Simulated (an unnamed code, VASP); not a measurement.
**BaTe in two plane-wave programs**

One calculation is typed for both programs; each brings its own data sets. How far apart do they land? The cell is taken from a series of runs on this material, whose earlier steps may have relaxed, scaled, displaced or heated it; both programs get it as it stands.

Method: plane waves, with VASP 6.6.1 beside it; LDA, spin-orbit coupling, in the unnamed code.

## (1) The structure

It takes space group Fm-3m (No. 225, cubic). The conventional cell has a = 6.986 Å, b = 6.986 Å, c = 6.986 Å, α = 90.00°, β = 90.00°, γ = 90.00°. Nearest to Ba lie 6 Te at 3.49 Å. Nearest to Te lie 6 Ba at 3.49 Å. Farther neighbours and most contacts between anions are not listed.

As a file:

```xyz
2
Lattice="0.0000 3.4930 3.4930 3.4930 0.0000 3.4930 3.4930 3.4930 0.0000" Properties=species:S:1:pos:R:3 pbc="T T T"
Ba    0.0000    0.0000    0.0000
Te    3.4930    3.4930    3.4930
```

## (2) VASP: relaxation of cell and atoms, LDA, spin-orbit coupling

The relaxed volume is the usual yardstick between codes: in a stiff, nearly cubic crystal its relative difference is about their pressure difference at one cell divided by the bulk modulus.

Lines of VASP's logs that name or quote its potential files are left out.

Contents of INCAR:

```
ALGO = Normal
EDIFF = 1E-6
EDIFFG = -0.005
ENCUT = 600
GGA = CA
GGA_COMPAT = False
IBRION = 2
ISIF = 3
ISMEAR = 0
LASPH = True
LCHARG = False
LORBIT = 11
LORBMOM = True
LREAL = False
LSORBIT = True
LWAVE = False
MAGMOM = 0 0 0 0 0 0
NELM = 150
NSW = 80
PREC = Accurate
SIGMA = 0.02
```

Contents of POSCAR:

```
BaTe
1.0
    0.0000000000      3.4930000000      3.4930000000
    3.4930000000      0.0000000000      3.4930000000
    3.4930000000      3.4930000000      0.0000000000
Ba Te
1 1
Direct
    0.0000000000      0.0000000000      0.0000000000
    0.5000000000      0.5000000000      0.5000000000
```

Contents of KPOINTS:

```
k-points
0
Gamma
  6 6 6
```

Potentials, in the order of the species: Ba_sv and Te (LDA family, release 64).

Run with:

```sh
$ mpirun -np 1 vasp_ncl > vasp.out
```

Numbers of over 12 decimals in the logs are rounded to 6 here.

Log:

```text
[banner, memory and clock lines left out]
POSCAR found type information on POSCAR BaTe
 POSCAR found :  2 types and       2 ions
 LDA part: xc-table for (Slater(with rela. corr.)+CA(PZ))
 , standard interpolation
 POSCAR, INCAR and KPOINTS ok, starting setup
 FFT: planning ... GRIDC
 FFT: planning ... GRID_SOFT
 FFT: planning ... GRID
 WAVECAR not read
 entering main loop
N       E                     dE             d eps       ncg     rms          rms(c)
DAV:   1     0.108625528968E+03    0.10863E+03   -0.68667E+03   768   0.125E+03
DAV:   2    -0.104145582319E+01   -0.10967E+03   -0.10388E+03  1048   0.208E+02
DAV:   3    -0.972277768136E+01   -0.86813E+01   -0.86153E+01  1056   0.638E+01
DAV:   4    -0.100668815836E+02   -0.34410E+00   -0.34370E+00  1232   0.112E+01
DAV:   5    -0.100703926864E+02   -0.35111E-02   -0.35105E-02   952   0.129E+00    0.459E+00
DAV:   6    -0.992476908837E+01    0.14562E+00   -0.23072E-01  1048   0.238E+00    0.293E+00
DAV:   7    -0.990388640826E+01    0.20883E-01   -0.10316E-01  1072   0.160E+00    0.178E+00
DAV:   8    -0.990378169983E+01    0.10471E-03   -0.53822E-03  1040   0.478E-01    0.485E-01
DAV:   9    -0.990335273769E+01    0.42896E-03   -0.33672E-03   936   0.308E-01    0.614E-02
DAV:  10    -0.990342404362E+01   -0.71306E-04   -0.29790E-04   920   0.109E-01    0.510E-02
DAV:  11    -0.990344767239E+01   -0.23629E-04   -0.11573E-05   960   0.213E-02    0.258E-02
DAV:  12    -0.990345296923E+01   -0.52968E-05   -0.37863E-06   784   0.117E-02    0.571E-03
DAV:  13    -0.990345318328E+01   -0.21405E-06   -0.33834E-07   632   0.409E-03
   1 F= -.99034532E+01 E0= -.99034532E+01  d E =-.990345E+01  mag=    -0.0000    -0.0000     0.0000
       N       E                     dE             d eps       ncg     rms          rms(c)
DAV:   1    -0.100847858935E+02   -0.18133E+00   -0.46094E+00   816   0.162E+01    0.204E+00
DAV:   2    -0.995808028311E+01    0.12671E+00   -0.27248E-01   864   0.396E+00    0.924E-01
DAV:   3    -0.991419991923E+01    0.43880E-01   -0.15436E-01  1008   0.275E+00    0.304E-01
DAV:   4    -0.991533758014E+01   -0.11377E-02   -0.71332E-03  1088   0.421E-01    0.223E-01
DAV:   5    -0.991588517345E+01   -0.54759E-03   -0.70795E-04  1192   0.152E-01    0.837E-02
DAV:   6    -0.991591954330E+01   -0.34370E-04   -0.63263E-05  1056   0.449E-02    0.204E-02
DAV:   7    -0.991591891810E+01    0.62521E-06   -0.50681E-06  1000   0.151E-02
   2 F= -.99159189E+01 E0= -.99159189E+01  d E =-.124657E-01  mag=     0.0000     0.0000     0.0000
       N       E                     dE             d eps       ncg     rms          rms(c)
DAV:   1    -0.992249757521E+01   -0.65780E-02   -0.15979E-01   800   0.302E+00    0.365E-01
DAV:   2    -0.991821332177E+01    0.42843E-02   -0.10029E-02   896   0.750E-01    0.173E-01
DAV:   3    -0.991662352264E+01    0.15898E-02   -0.52277E-03   920   0.518E-01    0.476E-02
DAV:   4    -0.991666713179E+01   -0.43609E-04   -0.31890E-04  1088   0.901E-02    0.377E-02
DAV:   5    -0.991668555773E+01   -0.18426E-04   -0.25545E-05  1104   0.264E-02    0.188E-02
DAV:   6    -0.991668833422E+01   -0.27765E-05   -0.34420E-06  1040   0.997E-03    0.369E-03
DAV:   7    -0.991668832094E+01    0.13284E-07   -0.22916E-07   552   0.357E-03
   3 F= -.99166883E+01 E0= -.99166883E+01  d E =-.132351E-01  mag=     0.0000     0.0000     0.0000
[... lines that VASP prints between these steps are left out, but for these:]
 reached required accuracy - stopping structural energy minimisation
```

Parts of OUTCAR (step 2):

```text
 ion  position               nearest neighbor table
   1  0.000  0.000  0.000-   2 3.49   2 3.49   2 3.49   2 3.49   2 3.49   2 3.49
   2  0.500  0.500  0.500-   1 3.49   1 3.49   1 3.49   1 3.49   1 3.49   1 3.49

The overall configuration has the point symmetry O_h .

----------------------------------------------------------------------------------------

  volume of cell :      85.2365

  direct lattice vectors                    reciprocal lattice vectors
     0.000000000  3.493000000  3.493000000    -0.143143430  0.143143430  0.143143430
     3.493000000  0.000000000  3.493000000     0.143143430 -0.143143430  0.143143430
     3.493000000  3.493000000  0.000000000     0.143143430  0.143143430 -0.143143430

 Following reciprocal coordinates:
            Coordinates               Weight
  0.000000  0.000000  0.000000      1.000000
  0.166667  0.000000  0.000000      8.000000
  0.333333  0.000000  0.000000      8.000000
  0.500000  0.000000  0.000000      4.000000
  0.166667  0.166667  0.000000      6.000000
  0.333333  0.166667  0.000000     24.000000
  0.500000  0.166667  0.000000     24.000000
 -0.333333  0.166667  0.000000     24.000000
 -0.166667  0.166667  0.000000     12.000000
  0.333333  0.333333  0.000000      6.000000
  0.500000  0.333333  0.000000     24.000000
 -0.333333  0.333333  0.000000     12.000000
  0.500000  0.500000  0.000000      3.000000
  0.500000  0.333333  0.166667     24.000000
 -0.333333  0.333333  0.166667     24.000000
 -0.333333  0.500000  0.166667     12.000000
[...]
2     -24.4358      1.00000
      3     -11.1058      1.00000
      4     -11.1058      1.00000
      5      -9.2649      1.00000
      6      -9.2649      1.00000
      7      -9.1382      1.00000
      8      -9.1382      1.00000
      9      -7.1014      1.00000
     10      -7.1014      1.00000
     11       1.1578      1.00000
     12       1.1578      1.00000
     13       1.7411      1.00000
     14       1.7411      1.00000
     15       2.2942      1.00000
     16       2.2942      1.00000
     17       3.6667      0.00000
     18       3.6667      0.00000
     19       6.8294      0.00000
     20       6.8294      0.00000
     21       7.0419      0.00000
     22       7.0419      0.00000
     23       8.0269      0.00000
     24       8.0269      0.00000

 k-point    14 :       0.5000    0.3333    0.1667
  band No.  band energies     occupation
      1     -24.4402      1.00000
      2     -24.4402      1.00000
      3     -11.1080      1.00000
      4     -11.1080      1.00000
      5      -9.3512      1.00000
      6      -9.3512      1.00000
      7      -9.1140      1.00000
      8      -9.1140      1.00000
      9      -6.7361      1.00000
     10      -6.7361      1.00000
     11       0.5274      1.00000
     12       0.5274      1.00000
     13       1.2970      1.00000
     14       1.2970      1.00000
     15       1.7375      1.00000
     16       1.7375      1.00000
     17       5.0040      0.00000
     18       5.0040      0.00000
     19       6.7543      0.00000
     20       6.7543      0.00000
     21       7.2615      0.00000
     22       7.2615      0.00000
     23       7.4668      0.00000
     24       7.4668      0.00000

 k-point    15 :      -0.3333    0.3333    0.1667
  band No.  band energies     occupation
      1     -24.4372      1.00000
      2     -24.4372      1.00000
      3     -11.1207      1.00000
      4     -11.1207      1.00000
      5      -9.3606      1.00000
      6      -9.3606      1.00000
      7      -9.1488      1.00000
      8      -9.1488      1.00000
      9      -6.7128      1.00000
     10      -6.7128      1.00000
     11       0.5692      1.00000
     12       0.5692      1.00000
     13       1.2624      1.00000
     14       1.2624      1.00000
     15       1.5017      1.00000
     16       1.5017      1.00000
     17       5.8466      0.00000
     18       5.8466      0.00000
     19       5.9990      0.00000
     20       5.9990      0.00000
     21       7.7416      0.00000
     22       7.7416      0.00000
     23       7.8265      0.00000
     24       7.8265      0.00000

 k-point    16 :      -0.3333    0.5000    0.1667
  band No.  band energies     occupation
      1     -24.4358      1.00000
      2     -24.4358      1.00000
      3     -11.1147      1.00000
      4     -11.1147      1.00000
      5      -9.2684      1.00000
      6      -9.2684      1.00000
      7      -9.2125      1.00000
      8      -9.2125      1.00000
      9      -6.8910      1.00000
     10      -6.8910      1.00000
     11       0.9661      1.00000
     12       0.9661      1.00000
     13       1.3903      1.00000
     14       1.3903      1.00000
     15       1.6864      1.00000
     16       1.6864      1.00000
     17       4.7853      0.00000
     18       4.7853      0.00000
     19       6.8732      0.00000
     20       6.8732      0.00000
     21       7.1082      0.00000
     22       7.1082      0.00000
     23       7.7589      0.00000
     24       7.7589      0.00000

------------------------ aborting loop because EDIFF is reached ----------------------------------------

  FORCE on cell =-STRESS in cart. coord.  units (eV):
  Direction    XX          YY          ZZ          XY          YZ          ZX
  --------------------------------------------------------------------------------------
  augment   -35.36226   -35.36226   -35.36226    -0.00000    -0.00000    -0.00000
  -------------------------------------------------------------------------------------
  Total        0.0034860      0.0034860      0.0034860     -0.0000000     -0.0000000      0.0000000
  in kB        0.0681496      0.0681496      0.0681496     -0.0000000     -0.0000000      0.0000000
  external PRESSURE =       0.0681496 kB  Pullay stress =       0.0000000 kB

 VOLUME and BASIS-vectors are now :
 -----------------------------------------------------------------------------
  energy-cutoff  :      600.00
  volume of cell :       81.96
      direct lattice vectors                 reciprocal lattice vectors
    -0.000000000  3.447589142  3.447589142    -0.145028882  0.145028882  0.145028882
     3.447589142 -0.000000000  3.447589142     0.145028882 -0.145028882  0.145028882
     3.447589142  3.447589142  0.000000000     0.145028882  0.145028882 -0.145028882

 POSITION                                       TOTAL-FORCE (eV/Angst)
 -----------------------------------------------------------------------------------
      0.00000      0.00000      0.00000        -0.000000      0.000000      0.000000
      3.44759      3.44759      3.44759         0.000000      0.000000     -0.000000
 -----------------------------------------------------------------------------------
    total drift:                                0.000000     -0.000000     -0.000000

  FREE ENERGIE OF THE ION-ELECTRON SYSTEM (eV)
  ---------------------------------------------------
  free  energy   TOTEN  =        -9.9166883209 eV

  energy  without entropy=       -9.9166883209  energy(sigma->0) =       -9.91668832

 reached required accuracy - stopping structural energy minimisation

 orbital moment (x)

 # of ion     p       d       tot
 ----------------------------------------
  1        -0.000   0.000   0.000
  2         0.000   0.000   0.000
 ----------------------------------------
           -0.000   0.000   0.000

 orbital moment (y)

 # of ion     p       d       tot
 ----------------------------------------
  1         0.000  -0.000  -0.000
  2         0.000   0.000   0.000
 ----------------------------------------
            0.000  -0.000  -0.000

 orbital moment (z)

 Spin-Orbit-Coupling matrix elements

 Ion:    1  E_soc:     -0.4149687
 l=   1
     0.0000000    -0.0685802    -0.0685802
    -0.0685802     0.0000000    -0.0685802
    -0.0685802    -0.0685802     0.0000000
 l=   2
     0.0000000     0.0000247     0.0000000     0.0000247    -0.0006059
     0.0000247     0.0000000    -0.0004544     0.0000247    -0.0001515
     0.0000000    -0.0004544     0.0000000    -0.0004544     0.0000000
     0.0000247     0.0000247    -0.0004544     0.0000000    -0.0001515
    -0.0006059    -0.0001515     0.0000000    -0.0001515     0.0000000
 l=   3
     0.0000000     0.0000000     0.0000000     0.0000000     0.0000000     0.0000000     0.0000000
     0.0000000     0.0000000     0.0000000     0.0000000     0.0000000     0.0000000     0.0000000
     0.0000000     0.0000000     0.0000000     0.0000000     0.0000000     0.0000000     0.0000000
     0.0000000     0.0000000     0.0000000     0.0000000     0.0000000     0.0000000     0.0000000
     0.0000000     0.0000000     0.0000000     0.0000000     0.0000000     0.0000000     0.0000000
     0.0000000     0.0000000     0.0000000     0.0000000     0.0000000     0.0000000     0.0000000
     0.0000000     0.0000000     0.0000000     0.0000000     0.0000000     0.0000000     0.0000000

 Ion:    2  E_soc:     -0.1988734
 l=   1
     0.0000000    -0.0331430    -0.0331430
    -0.0331430     0.0000000    -0.0331430
    -0.0331430    -0.0331430     0.0000000
 l=   2
     0.0000000    -0.0000047     0.0000000    -0.0000047     0.0000021
    -0.0000047     0.0000000     0.0000015    -0.0000047     0.0000005
     0.0000000     0.0000015     0.0000000     0.0000015     0.0000000
    -0.0000047    -0.0000047     0.0000015     0.0000000     0.0000005
     0.0000021     0.0000005     0.0000000     0.0000005     0.0000000
 l=   3
     0.0000000     0.0000000     0.0000000     0.0000000     0.0000000     0.0000000     0.0000000
     0.0000000     0.0000000     0.0000000     0.0000000     0.0000000     0.0000000     0.0000000
     0.0000000     0.0000000     0.0000000     0.0000000     0.0000000     0.0000000     0.0000000
     0.0000000     0.0000000     0.0000000     0.0000000     0.0000000     0.0000000     0.0000000
     0.0000000     0.0000000     0.0000000     0.0000000     0.0000000     0.0000000     0.0000000
     0.0000000     0.0000000     0.0000000     0.0000000     0.0000000     0.0000000     0.0000000
     0.0000000     0.0000000     0.0000000     0.0000000     0.0000000     0.0000000     0.0000000

 total charge
# of ion       s       p       d       tot
------------------------------------------
    1        2.011   5.594   0.300   7.905
    2        1.350   2.138   0.005   3.493
--------------------------------------------------
tot          3.361   7.732   0.304  11.398

 magnetization (x)
# of ion       s       p       d       tot
------------------------------------------
    1        0.000   0.000   0.000   0.000
    2        0.000  -0.000  -0.000  -0.000
--------------------------------------------------
tot          0.000  -0.000   0.000   0.000

 magnetization (y)
# of ion       s       p       d       tot
------------------------------------------
    1        0.000   0.000  -0.000  -0.000
    2       -0.000  -0.000  -0.000  -0.000
--------------------------------------------------
tot          0.000  -0.000  -0.000  -0.000

 magnetization (z)
# of ion       s       p       d       tot
------------------------------------------
    1        0.000   0.000  -0.000   0.000
    2        0.000   0.000   0.000   0.000
--------------------------------------------------
tot          0.000   0.000  -0.000   0.000
```

CONTCAR:

```
BaTe
   1.00000000000000
    -0.0000000000000000    3.4475891416021760    3.4475891416021760
     3.4475891416021760   -0.0000000000000000    3.4475891416021760
     3.4475891416021760    3.4475891416021760    0.0000000000000000
  Ba              Te
     1     1
Direct
     0.0000000000000000    0.0000000000000000    0.0000000000000000
     0.5000000000000000    0.5000000000000000    0.5000000000000000
```

(Part 1 of 2 ends here.)

[Lines on the potential files, build, host, timing and source positions are cut from VASP's logs without a mark.]

[Logs are printed without paths, hosts, clocks, repeated set-up lines and the standing remarks that a program may print on its own settings, such as how far it seeks lower states.]

[Hosts, paths, dates, database ids (printed as entryN), source tags and the programs' standing remarks are cut or masked in the printed files.]

[VASP runs that did not converge can be left out without a line of their own.]
